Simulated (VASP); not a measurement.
# GaN (P2_1) in VASP: single point with r2SCAN

Aim: the single point of GaN with r2SCAN.

Program: VASP 6.6.1. These are calculated values, not measurements. Logs are shortened: lines on timing, memory, paths and dates and some standing lists are left out, and cuts for length are marked.

## 1. The cell of the first run

Symmetry: P2_1, No. 4, monoclinic system. The conventional cell has a = 3.180 Å, b = 5.166 Å, c = 3.180 Å, α = 90.00°, β = 120.00°, γ = 90.00°. Ga (site symmetry 1) has 4 N at 1.93 to 1.96 Å within 2.6 Å. Within 2.6 Å of N (site symmetry 1) lie 4 Ga at 1.93 to 1.96 Å.

## 2. Single point, r2SCAN (atoms displaced along a vibrational mode)

POSCAR reads:

```
GaN
1.0
    3.1799996605      0.0000000000      0.0000000000
   -1.5899998303      2.7539604900      0.0000000000
    0.0000000000      0.0000000000      5.1660000000
Ga N
2 2
Direct
    0.2965055676      0.6397068710      0.0000000000
    0.7034944324      0.3602931290      0.5000000000
    0.3631289350      0.6884785609      0.3750000000
    0.6368710650      0.3115214391      0.8750000000
```

INCAR.step1 reads:

```
PREC = Accurate
ENCUT = 520
ISMEAR = 0
SIGMA = 0.05
LREAL = False
LASPH = True
NELM = 60
NBANDS = 26
GGA = PE
ALGO = Normal
EDIFF = 1E-4
LWAVE = True
LCHARG = False
```

INCAR.step2 reads:

```
PREC = Accurate
ENCUT = 520
EDIFF = 1E-7
ISMEAR = 0
SIGMA = 0.05
LREAL = False
LASPH = True
NELM = 60
ALGO = Normal
ISIF = 2
LWAVE = False
LCHARG = True
METAGGA = R2SCAN
LMIXTAU = True
LELF = True
LVHAR = True
NBANDS = 26
ISTART = 1
```

KPOINTS reads:

```
Automatic mesh
0
Gamma
  12 12 6
```

Potentials or basis: VASP PAW PBE potentials, release 64 (Ga_d, N).

Run with:

```sh
$ cat potpaw_PBE.64/Ga_d/POTCAR potpaw_PBE.64/N/POTCAR > POTCAR
$ cp INCAR.step1 INCAR
$ mpirun -np 1 vasp_std > vasp.out
$ cp INCAR.step2 INCAR
$ mpirun -np 1 vasp_std > vasp.out
```

OUTCAR:

```text
PREC = Accurate
   ENCUT = 520
   EDIFF = 1E-7
   ISMEAR = 0
   LREAL = False
   LASPH = True
   NELM = 60
   ISIF = 2
   METAGGA = R2SCAN
   ISTART = 1

 ion  position               nearest neighbor table
   1  0.297  0.640  0.000-   4 1.93   3 1.95   4 1.95   4 1.96
   2  0.703  0.360  0.500-   3 1.93   4 1.95   3 1.95   3 1.96
   3  0.363  0.688  0.375-   2 1.93   1 1.95   2 1.95   2 1.96
   4  0.637  0.312  0.875-   1 1.93   2 1.95   1 1.95   1 1.96

  LATTYP: Found a hexagonal cell.
 ALAT       =     3.1799996605
 C/A-ratio  =     1.6245284753

  Lattice vectors:

 A1 = (   3.1799996605,   0.0000000000,   0.0000000000)
 A2 = (  -1.5899998303,   2.7539604900,   0.0000000000)
 A3 = (   0.0000000000,   0.0000000000,   5.1660000000)

Analysis of symmetry for initial positions (statically):
=====================================================================
 Subroutine PRICEL returns:
 Original cell was already a primitive cell.

 Routine SETGRP: Setting up the symmetry group for a
 hexagonal supercell.

 Subroutine GETGRP returns: Found  2 space group operations
 (whereof  1 operations were pure point group operations)
 out of a pool of 24 trial point group operations.

The static configuration has the point symmetry C_1 .
 The point group associated with its full space group is C_2 .

Analysis of symmetry for dynamics (positions and initial velocities):
=====================================================================
 Subroutine PRICEL returns:
 Original cell was already a primitive cell.

 Routine SETGRP: Setting up the symmetry group for a
 hexagonal supercell.

 Subroutine GETGRP returns: Found  2 space group operations
 (whereof  1 operations were pure point group operations)
 out of a pool of 24 trial point group operations.

The dynamic configuration has the point symmetry C_1 .
 The point group associated with its full space group is C_2 .

 Subroutine INISYM returns: Found  2 space group operations
 (whereof  1 operations are pure point group operations),
 and found     1 'primitive' translations

----------------------------------------------------------------------------------------

                                     Primitive cell

  volume of cell :      45.2417

  direct lattice vectors                    reciprocal lattice vectors
[... 88 lines left out ...]
   LASPH  =      T    aspherical Exc in radial PAW
   ENCUT  =  520.0 eV  38.22 Ry    6.18 a.u.   5.91  5.91  9.61*2*pi/ulx,y,z
   NELM   =     60;   NELMIN=  2; NELMDL=  0     # of ELM steps
   EDIFF  = 0.1E-06   stopping-criterion for ELM
   LREAL  =      F    real-space projection
   EDIFFG = 0.1E-05   stopping-criterion for IOM
   NSW    =      0    number of steps for IOM
   IBRION =     -1    ionic relax: 0-MD 1-quasi-New 2-CG
   NFREE  =      0    steps in history (QN), initial steepest desc. (CG)
   ISIF   =      2    stress and relaxation
   ISYM   =      2    0-nonsym 1-usesym 2-fastsym
   POTIM  = 0.5000    time-step for ionic-motion
   TEBEG  =    0.0;   TEEND  =   0.0 temperature during run
   PSTRESS=    0.0 pullay stress
   NELECT =      36.0000    total number of electrons
   NUPDOWN=      -1.0000    fix difference up-down
   EMIN   =  10.00;   EMAX   =-10.00  energy-range for DOS
   EFERMI =   0.00;   METHOD = LEGACY
   ISMEAR =     0;   SIGMA  =   0.05  broadening in eV -4-tet -1-fermi 0-gaus
   EFERMI_NEDOS =   21; number of points for ismear=-14 and -15
   IALGO  =     38    algorithm
   IMIX   =      4    mixing-type and parameters
     AMIX     =   0.40;   BMIX     =  1.00
     AMIX_MAG =   1.60;   BMIX_MAG =  1.00
  volume/ion in A,a.u.               =      11.31        76.33
  Fermi-wavevector in a.u.,A,eV,Ry     =   1.517036  2.866783 31.312431  2.301399
  Thomas-Fermi vector in A             =   2.626346
   LORBIT       =      0    0 simple, 1 ext, 2 COOP (PROOUT), +10 PAW based schemes
   METAGGA = R2SCAN    functional components
   LHFCALC =     F    Hartree Fock is set to
   AEXX    =    0.0000 exact exchange contribution
   IVDW    =     0    specifies the selected vdW correction
   LEPSILON=     F    determine dielectric tensor
   LRPA    =     F    only Hartree local field effects (RPA)
 non-spin polarized calculation
 Gauss-broadening in eV      SIGMA  =   0.05
  energy-cutoff  :      520.00
  volume of cell :       45.24
 maximum number of plane-waves:      1236
   NGX = 11   NGY = 11   NGZ = 19

 number of electron      35.9999999 magnetization

 Free energy of the ion-electron system (eV)
  ---------------------------------------------------
  ext. energy  EPLUGINS =         0.00000000
  ---------------------------------------------------
  free energy    TOTEN  =       -43.75286551 eV

  energy without entropy =      -43.75286551  energy(sigma->0) =      -43.75286551

 E-fermi :   5.5284     XC(G=0): -12.7000

 val. band max:        5.2488073298   @ k =   0.0000   0.0000   0.0000
 cond. band min:       7.5050806154   @ k =   0.0000   0.0000   0.0000
 fundamental gap:      2.2562732856
 Fermi energy:         5.5283822552

 k-point     1 :       0.0000    0.0000    0.0000
  band No.  band energies     occupation
      1     -11.6933      2.00000
      2     -10.6505      2.00000
      3      -8.6998      2.00000
      4      -8.6772      2.00000
      5      -8.6513      2.00000
      6      -8.6061      2.00000
[... 685 lines left out ...]
     25      17.2651      0.00000
     26      18.6401      0.00000

 [... further k-points ...]

------------------------ aborting loop because EDIFF is reached ----------------------------------------

  FORCE on cell =-STRESS in cart. coord.  units (eV):
  Direction    XX          YY          ZZ          XY          YZ          ZX
  --------------------------------------------------------------------------------------
  -------------------------------------------------------------------------------------
  Total        0.4012193      0.3045736      0.8821931     -0.0234245      0.0000000      0.0000000
  in kB       14.2086644     10.7860809     31.2417293     -0.8295474      0.0000000      0.0000000
  external PRESSURE =      18.7454915 kB  Pullay stress =       0.0000000 kB

 VOLUME and BASIS-vectors are now :
 -----------------------------------------------------------------------------
  energy-cutoff  :      520.00
  volume of cell :       45.24
      direct lattice vectors                 reciprocal lattice vectors
     3.179999661  0.000000000  0.000000000     0.314465442  0.181556708  0.000000000
    -1.589999830  2.753960490  0.000000000     0.000000000  0.363113416  0.000000000
     0.000000000  0.000000000  5.166000000     0.000000000  0.000000000  0.193573364

 POSITION                                       TOTAL-FORCE (eV/Angst)
 -----------------------------------------------------------------------------------
     -0.07425      1.76173      0.00000         0.414553      0.378632     -0.065700
      1.66425      0.99223      2.58300        -0.414553     -0.378632     -0.065700
      0.06007      1.89604      1.93725        -0.037831     -0.056947      0.065700
      1.52993      0.85792      4.52025         0.037831      0.056947      0.065700
 -----------------------------------------------------------------------------------
    total drift:                                0.000002      0.000004      0.016062

  FREE ENERGIE OF THE ION-ELECTRON SYSTEM (eV)
  ---------------------------------------------------
  free  energy   TOTEN  =       -43.7528655147 eV

  energy  without entropy=      -43.7528655147  energy(sigma->0) =      -43.75286551
```

OSZICAR.step1:

```text
N       E                     dE             d eps       ncg     rms          rms(c)
DAV:   1     0.280495295674E+03    0.28050E+03   -0.17611E+04 16834   0.260E+03
DAV:   2     0.823454843990E+01   -0.27226E+03   -0.25667E+03 16610   0.490E+02
DAV:   3    -0.270512327927E+02   -0.35286E+02   -0.34755E+02 18216   0.143E+02
DAV:   4    -0.282430537047E+02   -0.11918E+01   -0.11866E+01 18322   0.281E+01
DAV:   5    -0.282681713978E+02   -0.25118E-01   -0.25090E-01 18748   0.395E+00    0.110E+01
DAV:   6    -0.241489550320E+02    0.41192E+01   -0.10045E+01 25504   0.494E+01    0.307E+00
DAV:   7    -0.242456152715E+02   -0.96660E-01   -0.14135E+00 16422   0.904E+00    0.271E+00
DAV:   8    -0.242407390504E+02    0.48762E-02   -0.14532E-01 25422   0.509E+00    0.803E-01
DAV:   9    -0.242265946270E+02    0.14144E-01   -0.46799E-02 25128   0.368E+00    0.338E-01
DAV:  10    -0.242271416559E+02   -0.54703E-03   -0.41629E-03 16216   0.415E-01    0.657E-02
DAV:  11    -0.242271068888E+02    0.34767E-04   -0.32238E-04 17826   0.339E-01
   1 F= -.24227107E+02 E0= -.24227107E+02  d E =-.131092E-18
```

It took 20 min on 1 thread of Intel Xeon 8259CL, shared host; peak memory 0.39 GiB.

What came out:

```yaml
Free_energy: -43.7529 eV
Pressure: 1.9 GPa
Largest_force: 0.565 eV/Å
Band_gap_on_the_k_mesh: 2.26 eV
```

Forces on the atoms (eV/Å):
```
Ga   0.415  0.379 -0.066
Ga  -0.415 -0.379 -0.066
N   -0.038 -0.057  0.066
N    0.038  0.057  0.066
```

Caveat: the cell differs from its parent crystal (atoms displaced along a vibrational mode); the PAW data sets were made with another functional, which shifts forces and pressure a little.
